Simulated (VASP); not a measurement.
# BaMnO3 (Pm-3m) in VASP: a series of runs

BaMnO3 is run at these levels: PBEsol; tasks: single point.

Everything below comes from runs of VASP 6.6.1. Logs are shortened: lines on timing, memory, paths and dates and some standing lists are left out, and cuts for length are marked.

## (1) The cell of the first run

Symmetry: Pm-3m, No. 221, cubic system. The conventional cell has a = 3.674 Å, b = 3.674 Å, c = 3.674 Å, α = 90.00°, β = 90.00°, γ = 90.00°. Ba (site symmetry m-3m) has 12 O at 2.60 Å and 8 Mn at 3.18 Å within 3.4 Å. Mn (site symmetry m-3m) has 6 O at 1.84 Å within 2.4 Å. O (site symmetry 4/mmm) has 2 Mn at 1.84 Å within 2.4 Å.

## (2) Single point, PBEsol, collinear spin, ferromagnetic start

The input, INCAR:

```
SYSTEM = BaMnO3
ALGO = Normal ; EDIFF = 1E-6
ENCUT = 520 ; GGA = PS
ISIF = 2 ; ISMEAR = 0
ISPIN = 2 ; LASPH = .True.
LCHARG = .False. ; LMAXMIX = 4
LORBIT = 11 ; LREAL = .False.
LWAVE = .False. ; MAGMOM = 0 2.8 0 0 0
NBANDS = 32 ; NELM = 150
PREC = Accurate ; SIGMA = 0.15
```

The input, KPOINTS:

```
k-points
0
Gamma
  5 5 5
  0 0 0
```

The input, POSCAR:

```
BaMnO3
1.0
    3.6744643947      0.0000000000      0.0000000000
    0.0000000000      3.6744643947      0.0000000000
    0.0000000000      0.0000000000      3.6744643947
Ba Mn O
1 1 3
Direct
    0.5000000000      0.5000000000      0.5000000000
    0.0000000000      0.0000000000      0.0000000000
    0.5000000000      0.0000000000      0.0000000000
    0.0000000000      0.5000000000      0.0000000000
    0.0000000000      0.0000000000      0.5000000000
```

Potentials or basis: VASP PAW PBE potentials, release 64 (Ba_sv, Mn_pv, O).

The run is started by

```
cat potpaw_PBE.64/Ba_sv/POTCAR potpaw_PBE.64/Mn_pv/POTCAR potpaw_PBE.64/O/POTCAR > POTCAR
mpirun -np 1 vasp_std > vasp.out
```

OUTCAR:

```text
SYSTEM = BaMnO3
   EDIFF = 1E-6
   ENCUT = 520
   GGA = PS
   ISIF = 2
   ISMEAR = 0
   ISPIN = 2
   LASPH = .True.
   LORBIT = 11
   LREAL = .False.
   NELM = 150
   PREC = Accurate

 ion  position               nearest neighbor table
   1  0.500  0.500  0.500-   3 2.60   4 2.60   5 2.60   3 2.60   4 2.60   3 2.60   5 2.60   3 2.60
                             4 2.60   5 2.60   4 2.60   5 2.60   2 3.18   2 3.18   2 3.18   2 3.18
   2  0.000  0.000  0.000-   3 1.84   4 1.84   5 1.84   5 1.84   4 1.84   3 1.84   1 3.18   1 3.18
                             1 3.18   1 3.18   1 3.18   1 3.18   1 3.18   1 3.18
   3  0.500  0.000  0.000-   2 1.84   2 1.84   1 2.60   1 2.60   1 2.60   1 2.60
   4  0.000  0.500  0.000-   2 1.84   2 1.84   1 2.60   1 2.60   1 2.60   1 2.60
   5  0.000  0.000  0.500-   2 1.84   2 1.84   1 2.60   1 2.60   1 2.60   1 2.60

  LATTYP: Found a simple cubic cell.
 ALAT       =     3.6744643947

  Lattice vectors:

 A1 = (   3.6744643947,   0.0000000000,   0.0000000000)
 A2 = (   0.0000000000,   3.6744643947,   0.0000000000)
 A3 = (   0.0000000000,   0.0000000000,   3.6744643947)

Analysis of symmetry for initial positions (statically):
=====================================================================
 Subroutine PRICEL returns:
 Original cell was already a primitive cell.

 Routine SETGRP: Setting up the symmetry group for a
 simple cubic supercell.

 Subroutine GETGRP returns: Found 48 space group operations
 (whereof 48 operations were pure point group operations)
 out of a pool of 48 trial point group operations.

The static configuration has the point symmetry O_h .

Analysis of symmetry for dynamics (positions and initial velocities):
=====================================================================
 Subroutine PRICEL returns:
 Original cell was already a primitive cell.

 Routine SETGRP: Setting up the symmetry group for a
 simple cubic supercell.

 Subroutine GETGRP returns: Found 48 space group operations
 (whereof 48 operations were pure point group operations)
 out of a pool of 48 trial point group operations.

The dynamic configuration has the point symmetry O_h .

Analysis of structural, dynamic, and magnetic symmetry:
=====================================================================
 Subroutine PRICEL returns:
 Original cell was already a primitive cell.

 Routine SETGRP: Setting up the symmetry group for a
 simple cubic supercell.

 Subroutine GETGRP returns: Found 48 space group operations
 (whereof 48 operations were pure point group operations)
 out of a pool of 48 trial point group operations.

The overall configuration has the point symmetry O_h .

[... 121 lines left out ...]
 Gauss-broadening in eV      SIGMA  =   0.15
  energy-cutoff  :      520.00
  volume of cell :       49.61
 maximum number of plane-waves:      1357
 NGX is ok and might be reduce to    28
   NGX = 13   NGY = 13   NGZ = 13

 number of electron      40.9999979 magnetization       2.7603989

 Free energy of the ion-electron system (eV)
  ---------------------------------------------------
  ext. energy  EPLUGINS =         0.00000000
  ---------------------------------------------------
  free energy    TOTEN  =       -37.25937256 eV

  energy without entropy =      -37.25085096  energy(sigma->0) =      -37.25511176

 E-fermi :   6.3310     XC(G=0): -12.9263

 val. band max:        6.1985369822   @ k =   0.4000   0.4000   0.2000
 cond. band min:       6.5702894564   @ k =   0.4000   0.4000   0.4000
 fundamental gap:      0.3717524742
 Fermi energy:         6.3310144283

 spin component 1

 k-point     1 :       0.0000    0.0000    0.0000
  band No.  band energies     occupation
      1     -43.8776      1.00000
      2     -43.8776      1.00000
      3     -43.8776      1.00000
      4     -19.2298      1.00000
      5     -12.5506      1.00000
      6     -11.7754      1.00000
[... 339 lines left out ...]
     31      22.3263      0.00000
     32      23.4837      0.00000
 Fermi energy:         6.3310144283

 spin component 2

 k-point     1 :       0.0000    0.0000    0.0000
  band No.  band energies     occupation
      1     -41.3419      1.00000
      2     -41.3419      1.00000
      3     -41.3419      1.00000
      4     -19.1935      1.00000
      5     -12.3521      1.00000
      6     -11.5341      1.00000
[... 339 lines left out ...]
     31      22.5931      0.00000
     32      23.6018      0.00000

------------------------ aborting loop because EDIFF is reached ----------------------------------------

  FORCE on cell =-STRESS in cart. coord.  units (eV):
  Direction    XX          YY          ZZ          XY          YZ          ZX
  --------------------------------------------------------------------------------------
  -------------------------------------------------------------------------------------
  Total       13.9266672     13.9266672     13.9266672      0.0000000     -0.0000000     -0.0000000
  in kB      449.7546359    449.7546359    449.7546359      0.0000000     -0.0000000     -0.0000000
  external PRESSURE =     449.7546359 kB  Pullay stress =       0.0000000 kB

 VOLUME and BASIS-vectors are now :
 -----------------------------------------------------------------------------
  energy-cutoff  :      520.00
  volume of cell :       49.61
      direct lattice vectors                 reciprocal lattice vectors
     3.674464395  0.000000000  0.000000000     0.272148507  0.000000000  0.000000000
     0.000000000  3.674464395  0.000000000     0.000000000  0.272148507  0.000000000
     0.000000000  0.000000000  3.674464395     0.000000000  0.000000000  0.272148507

 POSITION                                       TOTAL-FORCE (eV/Angst)
 -----------------------------------------------------------------------------------
      1.83723      1.83723      1.83723         0.000000      0.000000      0.000000
      0.00000      0.00000      0.00000         0.000000      0.000000      0.000000
      1.83723      0.00000      0.00000         0.000000      0.000000      0.000000
      0.00000      1.83723      0.00000         0.000000      0.000000      0.000000
      0.00000      0.00000      1.83723         0.000000      0.000000      0.000000
 -----------------------------------------------------------------------------------
    total drift:                               -0.000000      0.000000     -0.000000

  FREE ENERGIE OF THE ION-ELECTRON SYSTEM (eV)
  ---------------------------------------------------
  free  energy   TOTEN  =       -37.2593725579 eV

  energy  without entropy=      -37.2508509611  energy(sigma->0) =      -37.25511176

 total charge

# of ion       s       p       d       tot
------------------------------------------
    1        2.028   5.681   0.568   8.276
    2        0.386   6.554   5.104  12.043
    3        1.566   3.518   0.000   5.084
    4        1.566   3.518   0.000   5.084
    5        1.566   3.518   0.000   5.084
--------------------------------------------------
tot          7.111  22.789   5.672  35.572

 magnetization (x)

# of ion       s       p       d       tot
------------------------------------------
    1        0.002   0.001   0.019   0.022
    2        0.003   0.010   2.277   2.290
    3        0.002   0.100   0.000   0.102
    4        0.002   0.100   0.000   0.102
    5        0.002   0.100   0.000   0.102
--------------------------------------------------
tot          0.010   0.312   2.296   2.618
```

stdout:

```text
POSCAR found type information on POSCAR BaMnO
 POSCAR found :  3 types and       5 ions
 scaLAPACK will be used
 -----------------------------------------------------------------------------
|                                                                             |
|                                                                             |
|     You enforced a specific xc type in the INCAR file but a different       |
|     I HOPE YOU KNOW WHAT YOU ARE DOING!                                     |
|                                                                             |
 -----------------------------------------------------------------------------

 LDA part: xc-table for (Slater+PW92), standard interpolation
 POSCAR, INCAR and KPOINTS ok, starting setup
 FFT: planning ... GRIDC
 FFT: planning ... GRID_SOFT
 FFT: planning ... GRID
 WAVECAR not read
 entering main loop
```

Run time: 40 s. Hardware: 1 thread of Intel Xeon 8259CL, shared host; peak memory 0.19 GiB.

What came out:

- Free energy: -37.2594 eV
- Pressure: 45.0 GPa
- Net moment: 2.76 μB per cell
- Site moments: Ba +0.02; Mn +2.29; O +0.10 μB
- Valence electrons inside the program's atomic spheres: Ba 8.28; Mn 12.04; O 5.08

Caveat: the cell stands under pressure; the PAW data sets were made with another functional, which shifts forces and pressure a little; spin-orbit coupling is left out, which moves the levels of the heavy elements; a cell with one magnetic atom can't hold antiferromagnetic order, which such compounds often take; semilocal functionals often make such compounds metallic where correlation or magnetic order opens a gap, which also shifts bond lengths.

## (3) Single point, PBEsol, collinear spin, ferromagnetic start

This run uses another cell than the first one, of 10.23 Å³/atom.

The input, INCAR:

```
SYSTEM = BaMnO3
ALGO = Normal
EDIFF = 1E-6
ENCUT = 520
GGA = PS
ISIF = 2
ISMEAR = 0
ISPIN = 2
LASPH = .True.
LCHARG = .True.
LELF = .True.
LMAXMIX = 4
LORBIT = 11
LREAL = .False.
LVHAR = .True.
LWAVE = .False.
MAGMOM = 0 2.8 0 0 0
NBANDS = 32
NELM = 150
PREC = Accurate
SIGMA = 0.15
```

KPOINTS is that of step 2.

Changes to POSCAR since step 2:

```diff
@@ -2,5 +2,5 @@
 1.0
-    3.6744643947      0.0000000000      0.0000000000
-    0.0000000000      3.6744643947      0.0000000000
-    0.0000000000      0.0000000000      3.6744643947
+    3.7118068559      0.0000000000      0.0000000000
+    0.0000000000      3.7118068559      0.0000000000
+    0.0000000000      0.0000000000      3.7118068559
 Ba Mn O
```

Potentials or basis: VASP PAW PBE potentials, release 64 (Ba_sv, Mn_pv, O).

The run is started by

```
cat potpaw_PBE.64/Ba_sv/POTCAR potpaw_PBE.64/Mn_pv/POTCAR potpaw_PBE.64/O/POTCAR > POTCAR
mpirun -np 1 vasp_std > vasp.out
```

OUTCAR:

```text
SYSTEM = BaMnO3
   EDIFF = 1E-6
   ENCUT = 520
   GGA = PS
   ISIF = 2
   ISMEAR = 0
   ISPIN = 2
   LASPH = .True.
   LORBIT = 11
   LREAL = .False.
   NELM = 150
   PREC = Accurate

 ion  position               nearest neighbor table
   1  0.500  0.500  0.500-   3 2.62   4 2.62   5 2.62   3 2.62   4 2.62   3 2.62   5 2.62   3 2.62
                             4 2.62   5 2.62   4 2.62   5 2.62   2 3.21   2 3.21   2 3.21   2 3.21
   2  0.000  0.000  0.000-   3 1.86   4 1.86   5 1.86   5 1.86   4 1.86   3 1.86   1 3.21   1 3.21
                             1 3.21   1 3.21   1 3.21   1 3.21   1 3.21   1 3.21
   3  0.500  0.000  0.000-   2 1.86   2 1.86   1 2.62   1 2.62   1 2.62   1 2.62
   4  0.000  0.500  0.000-   2 1.86   2 1.86   1 2.62   1 2.62   1 2.62   1 2.62
   5  0.000  0.000  0.500-   2 1.86   2 1.86   1 2.62   1 2.62   1 2.62   1 2.62

  LATTYP: Found a simple cubic cell.
 ALAT       =     3.7118068559

  Lattice vectors:

 A1 = (   3.7118068559,   0.0000000000,   0.0000000000)
 A2 = (   0.0000000000,   3.7118068559,   0.0000000000)
 A3 = (   0.0000000000,   0.0000000000,   3.7118068559)

Analysis of symmetry for initial positions (statically):
=====================================================================
 Subroutine PRICEL returns:
 Original cell was already a primitive cell.

 Routine SETGRP: Setting up the symmetry group for a
 simple cubic supercell.

 Subroutine GETGRP returns: Found 48 space group operations
 (whereof 48 operations were pure point group operations)
 out of a pool of 48 trial point group operations.

The static configuration has the point symmetry O_h .

Analysis of symmetry for dynamics (positions and initial velocities):
=====================================================================
 Subroutine PRICEL returns:
 Original cell was already a primitive cell.

 Routine SETGRP: Setting up the symmetry group for a
 simple cubic supercell.

 Subroutine GETGRP returns: Found 48 space group operations
 (whereof 48 operations were pure point group operations)
 out of a pool of 48 trial point group operations.

[... 160 lines left out ...]

 spin component 1

 k-point     1 :       0.0000    0.0000    0.0000
  band No.  band energies     occupation
      1     -44.2419      1.00000
      2     -44.2419      1.00000
      3     -44.2419      1.00000
      4     -19.4809      1.00000
      5     -12.7980      1.00000
      6     -11.9505      1.00000
[... 339 lines left out ...]
     31      21.6709      0.00000
     32      22.7801      0.00000
 Fermi energy:         5.9151533879

 spin component 2

 k-point     1 :       0.0000    0.0000    0.0000
  band No.  band energies     occupation
      1     -41.6775      1.00000
      2     -41.6775      1.00000
      3     -41.6775      1.00000
      4     -19.4505      1.00000
      5     -12.6060      1.00000
      6     -11.7214      1.00000
[... 339 lines left out ...]
     31      21.9357      0.00000
     32      23.0027      0.00000

------------------------ aborting loop because EDIFF is reached ----------------------------------------

  FORCE on cell =-STRESS in cart. coord.  units (eV):
  Direction    XX          YY          ZZ          XY          YZ          ZX
  --------------------------------------------------------------------------------------
  -------------------------------------------------------------------------------------
  Total       10.9856662     10.9856662     10.9856662      0.0000000      0.0000000     -0.0000000
  in kB      344.1762292    344.1762292    344.1762292      0.0000000      0.0000000     -0.0000000
  external PRESSURE =     344.1762292 kB  Pullay stress =       0.0000000 kB

 VOLUME and BASIS-vectors are now :
 -----------------------------------------------------------------------------
  energy-cutoff  :      520.00
  volume of cell :       51.14
      direct lattice vectors                 reciprocal lattice vectors
     3.711806856  0.000000000  0.000000000     0.269410570  0.000000000  0.000000000
     0.000000000  3.711806856  0.000000000     0.000000000  0.269410570  0.000000000
     0.000000000  0.000000000  3.711806856     0.000000000  0.000000000  0.269410570

 POSITION                                       TOTAL-FORCE (eV/Angst)
 -----------------------------------------------------------------------------------
      1.85590      1.85590      1.85590         0.000000      0.000000      0.000000
      0.00000      0.00000      0.00000         0.000000      0.000000      0.000000
      1.85590      0.00000      0.00000         0.000000      0.000000      0.000000
      0.00000      1.85590      0.00000         0.000000      0.000000      0.000000
      0.00000      0.00000      1.85590         0.000000      0.000000      0.000000
 -----------------------------------------------------------------------------------
    total drift:                               -0.000000      0.000000     -0.000000

  FREE ENERGIE OF THE ION-ELECTRON SYSTEM (eV)
  ---------------------------------------------------
  free  energy   TOTEN  =       -37.6391285232 eV

  energy  without entropy=      -37.6296999541  energy(sigma->0) =      -37.63441424

 total charge

# of ion       s       p       d       tot
------------------------------------------
    1        2.024   5.672   0.531   8.227
    2        0.371   6.521   5.060  11.952
    3        1.564   3.500   0.000   5.064
    4        1.564   3.500   0.000   5.064
    5        1.564   3.500   0.000   5.064
--------------------------------------------------
tot          7.086  22.693   5.591  35.370

 magnetization (x)

# of ion       s       p       d       tot
------------------------------------------
    1        0.002   0.000   0.017   0.019
    2        0.003   0.009   2.304   2.316
    3        0.002   0.095   0.000   0.097
    4        0.002   0.095   0.000   0.097
    5        0.002   0.095   0.000   0.097
--------------------------------------------------
tot          0.010   0.296   2.321   2.626
```

OSZICAR:

```text
N       E                     dE             d eps       ncg     rms          rms(c)
DAV:   1     0.418908090258E+03    0.41891E+03   -0.21687E+04  1288   0.141E+03
DAV:   2    -0.176355378826E+02   -0.43654E+03   -0.40956E+03  1352   0.411E+02
DAV:   3    -0.479346470351E+02   -0.30299E+02   -0.29775E+02  1544   0.115E+02
DAV:   4    -0.487358388343E+02   -0.80119E+00   -0.79949E+00  1672   0.161E+01
DAV:   5    -0.487442731195E+02   -0.84343E-02   -0.84338E-02  1560   0.155E+00    0.381E+01
DAV:   6    -0.449602675433E+02    0.37840E+01   -0.10492E+02  1496   0.785E+01    0.455E+01
DAV:   7    -0.393214009522E+02    0.56389E+01   -0.78283E+01  1424   0.881E+01    0.169E+01
DAV:   8    -0.377740683639E+02    0.15473E+01   -0.36006E+00  1552   0.177E+01    0.586E+00
DAV:   9    -0.376356308697E+02    0.13844E+00   -0.63047E-01  1704   0.753E+00    0.265E+00
DAV:  10    -0.376400280332E+02   -0.43972E-02   -0.81758E-02  1432   0.171E+00    0.121E+00
DAV:  11    -0.376399916026E+02    0.36431E-04   -0.95164E-03  1528   0.765E-01    0.421E-01
DAV:  12    -0.376393117033E+02    0.67990E-03   -0.22646E-03  1472   0.535E-01    0.135E-01
DAV:  13    -0.376391603979E+02    0.15131E-03   -0.24414E-04  1528   0.152E-01    0.698E-02
DAV:  14    -0.376391291029E+02    0.31295E-04   -0.13202E-04  1504   0.110E-01    0.225E-02
DAV:  15    -0.376391287025E+02    0.40042E-06   -0.22551E-05  1560   0.334E-02    0.108E-02
DAV:  16    -0.376391285232E+02    0.17934E-06   -0.61401E-06  1336   0.251E-02
   1 F= -.37639129E+02 E0= -.37634414E+02  d E =-.942857E-02  mag=     2.7647
```

stdout:

```text
POSCAR found type information on POSCAR BaMnO
 POSCAR found :  3 types and       5 ions
 scaLAPACK will be used
 -----------------------------------------------------------------------------
|                                                                             |
|                                                                             |
|     You enforced a specific xc type in the INCAR file but a different       |
|     I HOPE YOU KNOW WHAT YOU ARE DOING!                                     |
|                                                                             |
 -----------------------------------------------------------------------------

 LDA part: xc-table for (Slater+PW92), standard interpolation
 POSCAR, INCAR and KPOINTS ok, starting setup
 FFT: planning ... GRIDC
 FFT: planning ... GRID_SOFT
 FFT: planning ... GRID
 WAVECAR not read
 entering main loop
```

It took 41 s on 1 thread of Intel Xeon 8259CL, shared host; peak memory 0.19 GiB.

What came out:

```
Free energy                                           : -37.6391 eV
Pressure                                              : 34.4 GPa
Net moment                                            : 2.77 μB per cell
Site moments                                          : Ba +0.02; Mn +2.32; O +0.10 μB
Valence electrons inside the program's atomic spheres : Ba 8.23; Mn 11.95; O 5.06
```

Caveat: the cell stands under pressure; the PAW data sets were made with another functional, which shifts forces and pressure a little; spin-orbit coupling is left out, which moves the levels of the heavy elements; a cell with one magnetic atom can't hold antiferromagnetic order, which such compounds often take; semilocal functionals often make such compounds metallic where correlation or magnetic order opens a gap, which also shifts bond lengths.

(Continued in part 2 of 3.)
